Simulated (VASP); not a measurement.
# TaO2 (Cmmm) in VASP: notebook

TaO2 is run at these levels: PBEsol; tasks: single point.

All numbers are computed with VASP 6.6.1; they aren't measurements. Logs are shortened: lines on timing, memory, paths and dates and some standing lists are left out, and cuts for length are marked.

### 1 The cell of the first run

Symmetry: Cmmm, No. 65, orthorhombic system. Conventional cell: a = 6.862 Å, b = 7.142 Å, c = 2.851 Å, α = 90.00°, β = 90.00°, γ = 90.00°. Ta (site symmetry mmm) has 6 O at 2.04 to 2.05 Å within 2.7 Å. Within 2.6 Å of Ta (site symmetry mmm) lie 6 O at 1.97 to 2.09 Å. O (site symmetry m2m) has 3 Ta at 2.05 to 2.09 Å within 2.7 Å. Within 2.6 Å of O (site symmetry 2mm) lie 3 Ta at 1.97 to 2.04 Å.

### 2 Single point, PBEsol (strain -0.0400 x Voigt [0, 0, 0, 0, 0, 1])

Contents of INCAR:

```
PREC = Accurate
ENCUT = 520
EDIFF = 1E-6
ISMEAR = 0
SIGMA = 0.15
LREAL = F
LASPH = T
NELM = 60
ALGO = Normal
ISIF = 2
LWAVE = F
LCHARG = T
GGA = PS
LELF = T
LVHAR = T
NBANDS = 32
```

Contents of KPOINTS:

```
regular mesh
0
Gamma
  10 10 16
```

Contents of POSCAR:

```
TaO2
1.0
    4.9509447791     -0.0990188956      0.0000000000
   -0.0990188956      4.9509447791      0.0000000000
    0.0000000000      0.0000000000      2.8508241367
Ta O
2 4
Direct
    0.0000000000      0.0000000000      0.5000000000
    0.5000000000      0.5000000000      0.0000000000
    0.7134360097      0.2865639903      0.5000000000
    0.2865639903      0.7134360097      0.5000000000
    0.2134360097      0.2134360097      0.0000000000
    0.7865639903      0.7865639903      0.0000000000
```

Potentials or basis: VASP PAW PBE potentials, release 64 (Ta_pv, O).

Run with:

```sh
$ cat potpaw_PBE.64/Ta_pv/POTCAR potpaw_PBE.64/O/POTCAR > POTCAR
$ mpirun -np 1 vasp_std > vasp.out
```

OUTCAR:

```text
PREC = Accurate
   ENCUT = 520
   EDIFF = 1E-6
   ISMEAR = 0
   LREAL = F
   LASPH = T
   NELM = 60
   ISIF = 2
   GGA = PS

 ion  position               nearest neighbor table
   1  0.000  0.000  0.500-   5 2.04   6 2.04   5 2.04   6 2.04   3 2.05   4 2.05
   2  0.500  0.500  0.000-   5 1.97   6 1.97   3 2.09   4 2.09   3 2.09   4 2.09
   3  0.713  0.287  0.500-   1 2.05   2 2.09   2 2.09
   4  0.287  0.713  0.500-   1 2.05   2 2.09   2 2.09
   5  0.213  0.213  0.000-   2 1.97   1 2.04   1 2.04
   6  0.787  0.787  0.000-   2 1.97   1 2.04   1 2.04

  LATTYP: Found a base centered orthorhombic cell.
 ALAT       =     6.8616593881
 B/A-ratio  =     1.0408163265
 C/A-ratio  =     0.4154715318

  Lattice vectors:

 A1 = (   4.9509447791,  -0.0990188956,   0.0000000000)
 A2 = (  -0.0990188956,   4.9509447791,   0.0000000000)
 A3 = (   0.0000000000,   0.0000000000,   2.8508241367)

Analysis of symmetry for initial positions (statically):
=====================================================================
 Subroutine PRICEL returns:
 Original cell was already a primitive cell.

 Routine SETGRP: Setting up the symmetry group for a
 base centered orthorhombic supercell.

 Subroutine GETGRP returns: Found  8 space group operations
 (whereof  8 operations were pure point group operations)
 out of a pool of  8 trial point group operations.

The static configuration has the point symmetry D_2h.

Analysis of symmetry for dynamics (positions and initial velocities):
=====================================================================
 Subroutine PRICEL returns:
 Original cell was already a primitive cell.

 Routine SETGRP: Setting up the symmetry group for a
 base centered orthorhombic supercell.

 Subroutine GETGRP returns: Found  8 space group operations
 (whereof  8 operations were pure point group operations)
 out of a pool of  8 trial point group operations.

The dynamic configuration has the point symmetry D_2h.

 Subroutine INISYM returns: Found  8 space group operations
 (whereof  8 operations are pure point group operations),
 and found     1 'primitive' translations

----------------------------------------------------------------------------------------

                                     Primitive cell

  volume of cell :      69.8510

  direct lattice vectors                    reciprocal lattice vectors
     4.950944779 -0.099018896  0.000000000     0.202062476  0.004041250  0.000000000
    -0.099018896  4.950944779  0.000000000     0.004041250  0.202062476  0.000000000
     0.000000000  0.000000000  2.850824137     0.000000000  0.000000000  0.350775759

  length of vectors
     4.951934869  4.951934869  2.850824137     0.202102884  0.202102884  0.350775759

  position of ions in fractional coordinates (direct lattice)
     0.000000000  0.000000000  0.500000000
     0.500000000  0.500000000  0.000000000
     0.713436010  0.286563990  0.500000000
     0.286563990  0.713436010  0.500000000
     0.213436010  0.213436010  0.000000000
     0.786563990  0.786563990  0.000000000

  ion indices of the primitive-cell ions
   primitive index   ion index
                 1           1
                 2           2
                 3           3
                 4           4
                 5           5
                 6           6

----------------------------------------------------------------------------------------

 KPOINTS: regular mesh

Automatic generation of k-mesh.
 Grid dimensions read from file:
 generate k-points for:   10   10   16

 Generating k-lattice:

  Cartesian coordinates                     Fractional coordinates (reciprocal lattice)
     0.020206248  0.000404125  0.000000000     0.100000000  0.000000000  0.000000000
     0.000404125  0.020206248  0.000000000     0.000000000  0.100000000  0.000000000
     0.000000000  0.000000000  0.021923485     0.000000000  0.000000000  0.062500000

  Length of vectors
     0.020210288  0.020210288  0.021923485

  Shift w.r.t. Gamma in fractional coordinates (k-lattice)
     0.000000000  0.000000000  0.000000000

 Subroutine IBZKPT returns following result:
 ===========================================

 Found    279 irreducible k-points:

 Following reciprocal coordinates:
            Coordinates               Weight
  0.000000  0.000000  0.000000      1.000000
  0.100000  0.000000  0.000000      4.000000
  0.200000  0.000000  0.000000      4.000000
  0.300000  0.000000  0.000000      4.000000
  0.400000  0.000000  0.000000      4.000000
  0.500000  0.000000  0.000000      2.000000
[... 16 lines left out ...]
  0.300000  0.300000  0.000000      2.000000
  0.400000  0.300000  0.000000      4.000000
 [... further k-points ...]
   k-points           NKPTS =    279   k-points in BZ     NKDIM =    279   number of bands    NBANDS=     32
   number of dos      NEDOS =    301   number of ions     NIONS =      6
   total plane-waves  NPLWV =  38400
   dimension x,y,z NGX =    40 NGY =   40 NGZ =   24
   dimension x,y,z NGXF=    80 NGYF=   80 NGZF=   48
   ions per type =               2   4
   NGX,Y,Z   is equivalent  to a cutoff of  13.43, 13.43, 14.00 a.u.
   NGXF,Y,Z  is equivalent  to a cutoff of  26.86, 26.86, 27.99 a.u.
 SYSTEM =  unknown system
   PREC   = accura    normal or accurate (medium, high low for compatibility)
   ISTART =      0    job   : 0-new  1-cont  2-samecut
   ICHARG =      2    charge: 1-file 2-atom 10-const
   ISPIN  =      1    spin polarized calculation?
   LNONCOLLINEAR =      F non collinear calculations
   LSORBIT =      F    spin-orbit coupling
   LASPH  =      T    aspherical Exc in radial PAW
   ENCUT  =  520.0 eV  38.22 Ry    6.18 a.u.   9.21  9.21  5.30*2*pi/ulx,y,z
   NELM   =     60;   NELMIN=  2; NELMDL= -5     # of ELM steps
   EDIFF  = 0.1E-05   stopping-criterion for ELM
   LREAL  =      F    real-space projection
   EDIFFG = 0.1E-04   stopping-criterion for IOM
   NSW    =      0    number of steps for IOM
   IBRION =     -1    ionic relax: 0-MD 1-quasi-New 2-CG
   NFREE  =      0    steps in history (QN), initial steepest desc. (CG)
   ISIF   =      2    stress and relaxation
   ISYM   =      2    0-nonsym 1-usesym 2-fastsym
   POTIM  = 0.5000    time-step for ionic-motion
   TEBEG  =    0.0;   TEEND  =   0.0 temperature during run
   PSTRESS=    0.0 pullay stress
   NELECT =      46.0000    total number of electrons
   NUPDOWN=      -1.0000    fix difference up-down
   EMIN   =  10.00;   EMAX   =-10.00  energy-range for DOS
   EFERMI =   0.00;   METHOD = LEGACY
   ISMEAR =     0;   SIGMA  =   0.15  broadening in eV -4-tet -1-fermi 0-gaus
   EFERMI_NEDOS =   21; number of points for ismear=-14 and -15
   IALGO  =     38    algorithm
   IMIX   =      4    mixing-type and parameters
     AMIX     =   0.40;   BMIX     =  1.00
     AMIX_MAG =   1.60;   BMIX_MAG =  1.00
  volume/ion in A,a.u.               =      11.64        78.56
  Fermi-wavevector in a.u.,A,eV,Ry     =   1.424306  2.691547 27.601408  2.028646
  Thomas-Fermi vector in A             =   2.544811
   LORBIT       =      0    0 simple, 1 ext, 2 COOP (PROOUT), +10 PAW based schemes
   GGA     = PS    functional components
   LHFCALC =     F    Hartree Fock is set to
   AEXX    =    0.0000 exact exchange contribution
   IVDW    =     0    specifies the selected vdW correction
   LEPSILON=     F    determine dielectric tensor
   LRPA    =     F    only Hartree local field effects (RPA)
 non-spin polarized calculation
 Gauss-broadening in eV      SIGMA  =   0.15
  energy-cutoff  :      520.00
  volume of cell :       69.85
 maximum number of plane-waves:      1904
 NGX is ok and might be reduce to    40
   NGX = 19   NGY = 19   NGZ = 11

 number of electron      45.9999988 magnetization

 Free energy of the ion-electron system (eV)
  ---------------------------------------------------
  ext. energy  EPLUGINS =         0.00000000
  ---------------------------------------------------
  free energy    TOTEN  =       -61.67210788 eV

  energy without entropy =      -61.64714008  energy(sigma->0) =      -61.65962398

 E-fermi :   5.6046     XC(G=0): -11.7282

 val. band max:        5.5970344247   @ k =   0.3000   0.1000   0.3125
 cond. band min:       5.6069753787   @ k =   0.3000   0.0000   0.3125
 fundamental gap:      0.0099409540
 Fermi energy:         5.6046316326

 k-point     1 :       0.0000    0.0000    0.0000
  band No.  band energies     occupation
      1     -30.8981      2.00000
      2     -30.8144      2.00000
      3     -30.6064      2.00000
      4     -30.4477      2.00000
      5     -30.2248      2.00000
      6     -30.0702      2.00000
[... 24 lines left out ...]
     31      11.6713      0.00000
     32      12.2180      0.00000

 k-point     2 :       0.1000    0.0000    0.0000
  band No.  band energies     occupation
      1     -30.8935      2.00000
      2     -30.8131      2.00000
      3     -30.6116      2.00000
      4     -30.4494      2.00000
      5     -30.2246      2.00000
      6     -30.0703      2.00000
[... 24 lines left out ...]
     31      11.6140      0.00000
     32      12.1431      0.00000

 k-point     3 :       0.2000    0.0000    0.0000
  band No.  band energies     occupation
      1     -30.8805      2.00000
      2     -30.8096      2.00000
      3     -30.6262      2.00000
      4     -30.4539      2.00000
      5     -30.2242      2.00000
      6     -30.0707      2.00000
[... 24 lines left out ...]
     31      11.4578      0.00000
     32      11.9386      0.00000

 k-point     4 :       0.3000    0.0000    0.0000
  band No.  band energies     occupation
      1     -30.8620      2.00000
      2     -30.8051      2.00000
      3     -30.6466      2.00000
      4     -30.4596      2.00000
      5     -30.2237      2.00000
      6     -30.0712      2.00000
[... 24 lines left out ...]
     31      11.2499      0.00000
     32      11.6640      0.00000

 k-point     5 :       0.4000    0.0000    0.0000
  band No.  band energies     occupation
      1     -30.8441      2.00000
      2     -30.8014      2.00000
      3     -30.6661      2.00000
      4     -30.4643      2.00000
      5     -30.2233      2.00000
      6     -30.0716      2.00000
[... 584 lines left out ...]
     31      10.9928      0.00000
     32      11.8675      0.00000

 k-point    22 :      -0.2000    0.2000    0.0000
  band No.  band energies     occupation
      1     -30.9012      2.00000
      2     -30.8006      2.00000
      3     -30.6044      2.00000
      4     -30.4647      2.00000
      5     -30.2240      2.00000
      6     -30.0709      2.00000
[... 24 lines left out ...]
     31      11.0747      0.00000
     32      12.2051      0.00000

 k-point    23 :       0.3000    0.3000    0.0000
  band No.  band energies     occupation
      1     -30.8469      2.00000
      2     -30.8195      2.00000
      3     -30.6639      2.00000
      4     -30.4449      2.00000
      5     -30.2232      2.00000
      6     -30.0717      2.00000
[... 24 lines left out ...]
     31      11.4033      0.00000
     32      11.6395      0.00000

 k-point    24 :       0.4000    0.3000    0.0000
  band No.  band energies     occupation
      1     -30.8673      2.00000
      2     -30.8189      2.00000
      3     -30.6427      2.00000
      4     -30.4462      2.00000
      5     -30.2231      2.00000
      6     -30.0717      2.00000
[... 24 lines left out ...]
     31      11.5783      0.00000
     32      11.6436      0.00000

 [... further k-points ...]

------------------------ aborting loop because EDIFF is reached ----------------------------------------

  FORCE on cell =-STRESS in cart. coord.  units (eV):
  Direction    XX          YY          ZZ          XY          YZ          ZX
  --------------------------------------------------------------------------------------
  -------------------------------------------------------------------------------------
  Total        0.5894183      0.5894183      0.6756918      4.9861106      0.0000000      0.0000000
  in kB       13.5195216     13.5195216     15.4983841    114.3667152      0.0000000      0.0000000
  external PRESSURE =      14.1791424 kB  Pullay stress =       0.0000000 kB

 VOLUME and BASIS-vectors are now :
 -----------------------------------------------------------------------------
  energy-cutoff  :      520.00
  volume of cell :       69.85
      direct lattice vectors                 reciprocal lattice vectors
     4.950944779 -0.099018896  0.000000000     0.202062476  0.004041250  0.000000000
    -0.099018896  4.950944779  0.000000000     0.004041250  0.202062476  0.000000000
     0.000000000  0.000000000  2.850824137     0.000000000  0.000000000  0.350775759

 POSITION                                       TOTAL-FORCE (eV/Angst)
 -----------------------------------------------------------------------------------
      0.00000      0.00000      1.42541        -0.000000      0.000000      0.000000
      2.42596      2.42596      0.00000        -0.000000     -0.000000      0.000000
      3.50381      1.34812      1.42541         0.108244     -0.108244      0.000000
      1.34812      3.50381      1.42541        -0.108244      0.108244      0.000000
      1.03558      1.03558      0.00000        -0.181269     -0.181269     -0.000000
      3.81635      3.81635      0.00000         0.181269      0.181269      0.000000
 -----------------------------------------------------------------------------------
    total drift:                                0.000000     -0.000000      0.000000

  FREE ENERGIE OF THE ION-ELECTRON SYSTEM (eV)
  ---------------------------------------------------
  free  energy   TOTEN  =       -61.6721078806 eV

  energy  without entropy=      -61.6471400804  energy(sigma->0) =      -61.65962398
```

It took 8.5 min on 1 thread of Intel Xeon Platinum 8488C (Sapphire Rapids), shared host; peak memory 0.55 GiB.

Results:

```yaml
Free_energy: -61.6721 eV
Pressure: 1.4 GPa
Largest_force: 0.256 eV/Å
Band_gap_on_the_k_mesh: zero (bands 23 and 24 overlap by 2.62 eV)
```

Forces in eV/Å, atoms in the order of the input:
```
Ta   0.000  0.000  0.000
Ta   0.000  0.000  0.000
O    0.108 -0.108  0.000
O   -0.108  0.108  0.000
O   -0.181 -0.181  0.000
O    0.181  0.181  0.000
```

Levels at points of the mesh, in eV from the Fermi level:
| k point | band 20 | band 21 | band 22 | band 23 | band 24 | band 25 | band 26 | band 27 |
| --- | --- | --- | --- | --- | --- | --- | --- | --- |
| (0.00, 0.00, 0.00) | -3.90 | -3.65 | -3.23 | -1.79 | -1.36 | 0.44 | 1.71 | 1.76 |
| (0.50, 0.00, 0.00) | -4.16 | -3.96 | -3.94 | -0.86 | -0.69 | 2.27 | 2.32 | 2.42 |
| (0.50, 0.50, 0.00) | -4.72 | -4.35 | -3.80 | -1.72 | -1.50 | 1.78 | 1.81 | 2.55 |
| (0.00, 0.00, 0.50) | -5.31 | -4.68 | -4.25 | 1.11 | 1.21 | 1.45 | 1.71 | 4.14 |
| (0.50, 0.00, 0.50) | -4.97 | -4.47 | -4.15 | -0.63 | -0.52 | 2.00 | 2.43 | 4.09 |
| (0.50, 0.50, 0.50) | -4.36 | -3.96 | -3.84 | 0.62 | 0.73 | 0.86 | 1.28 | 4.20 |

Caveat: the cell differs from its parent crystal (strain -0.0400 x Voigt [0, 0, 0, 0, 0, 1]); the PAW data sets were made with another functional, which shifts forces and pressure a little; spin-orbit coupling is left out, which moves the levels of the heavy elements.

### 3 Single point, PBEsol (strain +0.0300 x Voigt [0, 0, 0, 0, 0, 1])

Contents of INCAR:

```
PREC = Accurate ; ENCUT = 520
EDIFF = 1E-6 ; ISMEAR = 0
SIGMA = 0.15 ; LREAL = F
LASPH = T ; NELM = 80
ALGO = Normal ; ISIF = 2
LWAVE = F ; LCHARG = F
GGA = PS ; NBANDS = 32
```

KPOINTS is that of step 2.

Edit POSCAR of step 2 so:

```diff
@@ -2,4 +2,4 @@
 1.0
-    4.9509447791     -0.0990188956      0.0000000000
-   -0.0990188956      4.9509447791      0.0000000000
+    4.9509447791      0.0742641717      0.0000000000
+    0.0742641717      4.9509447791      0.0000000000
     0.0000000000      0.0000000000      2.8508241367
```

Potentials or basis: VASP PAW PBE potentials, release 64 (Ta_pv, O).

Run with:

```sh
$ cat potpaw_PBE.64/Ta_pv/POTCAR potpaw_PBE.64/O/POTCAR > POTCAR
$ mpirun -np 1 vasp_std > vasp.out
```

Wall time 7.3 min (1 thread of Intel Xeon Platinum 8488C (Sapphire Rapids), shared host); peak memory 0.54 GiB.

It converged, with:

| Item | Value |
| --- | --- |
| Free energy | -61.7159 eV |
| Pressure | 1.1 GPa |
| Largest force | 0.182 eV/Å |
| Band gap on the k mesh | zero (bands 23 and 24 overlap by 2.65 eV) |

Forces in eV/Å, atoms in the order of the input:
```
Ta   0.000  0.000  0.000
Ta   0.000  0.000  0.000
O   -0.129  0.129  0.000
O    0.129 -0.129  0.000
O    0.085  0.085  0.000
O   -0.085 -0.085  0.000
```

Stress tensor (GPa, compression positive):
```
 1.06 -8.57  0.00
-8.57  1.06  0.00
 0.00  0.00  1.30
```

Levels at points of the mesh, in eV from the Fermi level:
| k point | band 19 | band 20 | band 21 | band 22 | band 23 | band 24 | band 25 | band 26 | band 27 | band 28 |
| --- | --- | --- | --- | --- | --- | --- | --- | --- | --- | --- |
| (0.00, 0.00, 0.00) | -4.07 | -3.93 | -3.69 | -3.23 | -1.78 | -1.37 | 0.44 | 1.72 | 1.76 | 2.87 |
| (0.50, 0.00, 0.00) | -4.70 | -4.23 | -3.96 | -3.95 | -0.84 | -0.71 | 2.28 | 2.31 | 2.45 | 2.65 |
| (0.50, 0.50, 0.00) | -4.75 | -4.73 | -4.28 | -3.87 | -1.69 | -1.53 | 1.79 | 1.81 | 2.59 | 2.83 |
| (0.00, 0.00, 0.50) | -5.69 | -5.36 | -4.64 | -4.31 | 1.12 | 1.20 | 1.48 | 1.68 | 4.19 | 4.38 |
| (0.50, 0.00, 0.50) | -5.13 | -5.01 | -4.44 | -4.20 | -0.61 | -0.53 | 2.05 | 2.37 | 4.15 | 4.43 |
| (0.50, 0.50, 0.50) | -4.95 | -4.44 | -3.95 | -3.86 | 0.63 | 0.71 | 0.92 | 1.23 | 4.24 | 4.37 |

Caveat: the cell differs from its parent crystal (strain +0.0300 x Voigt [0, 0, 0, 0, 0, 1]); the PAW data sets were made with another functional, which shifts forces and pressure a little; spin-orbit coupling is left out, which moves the levels of the heavy elements.
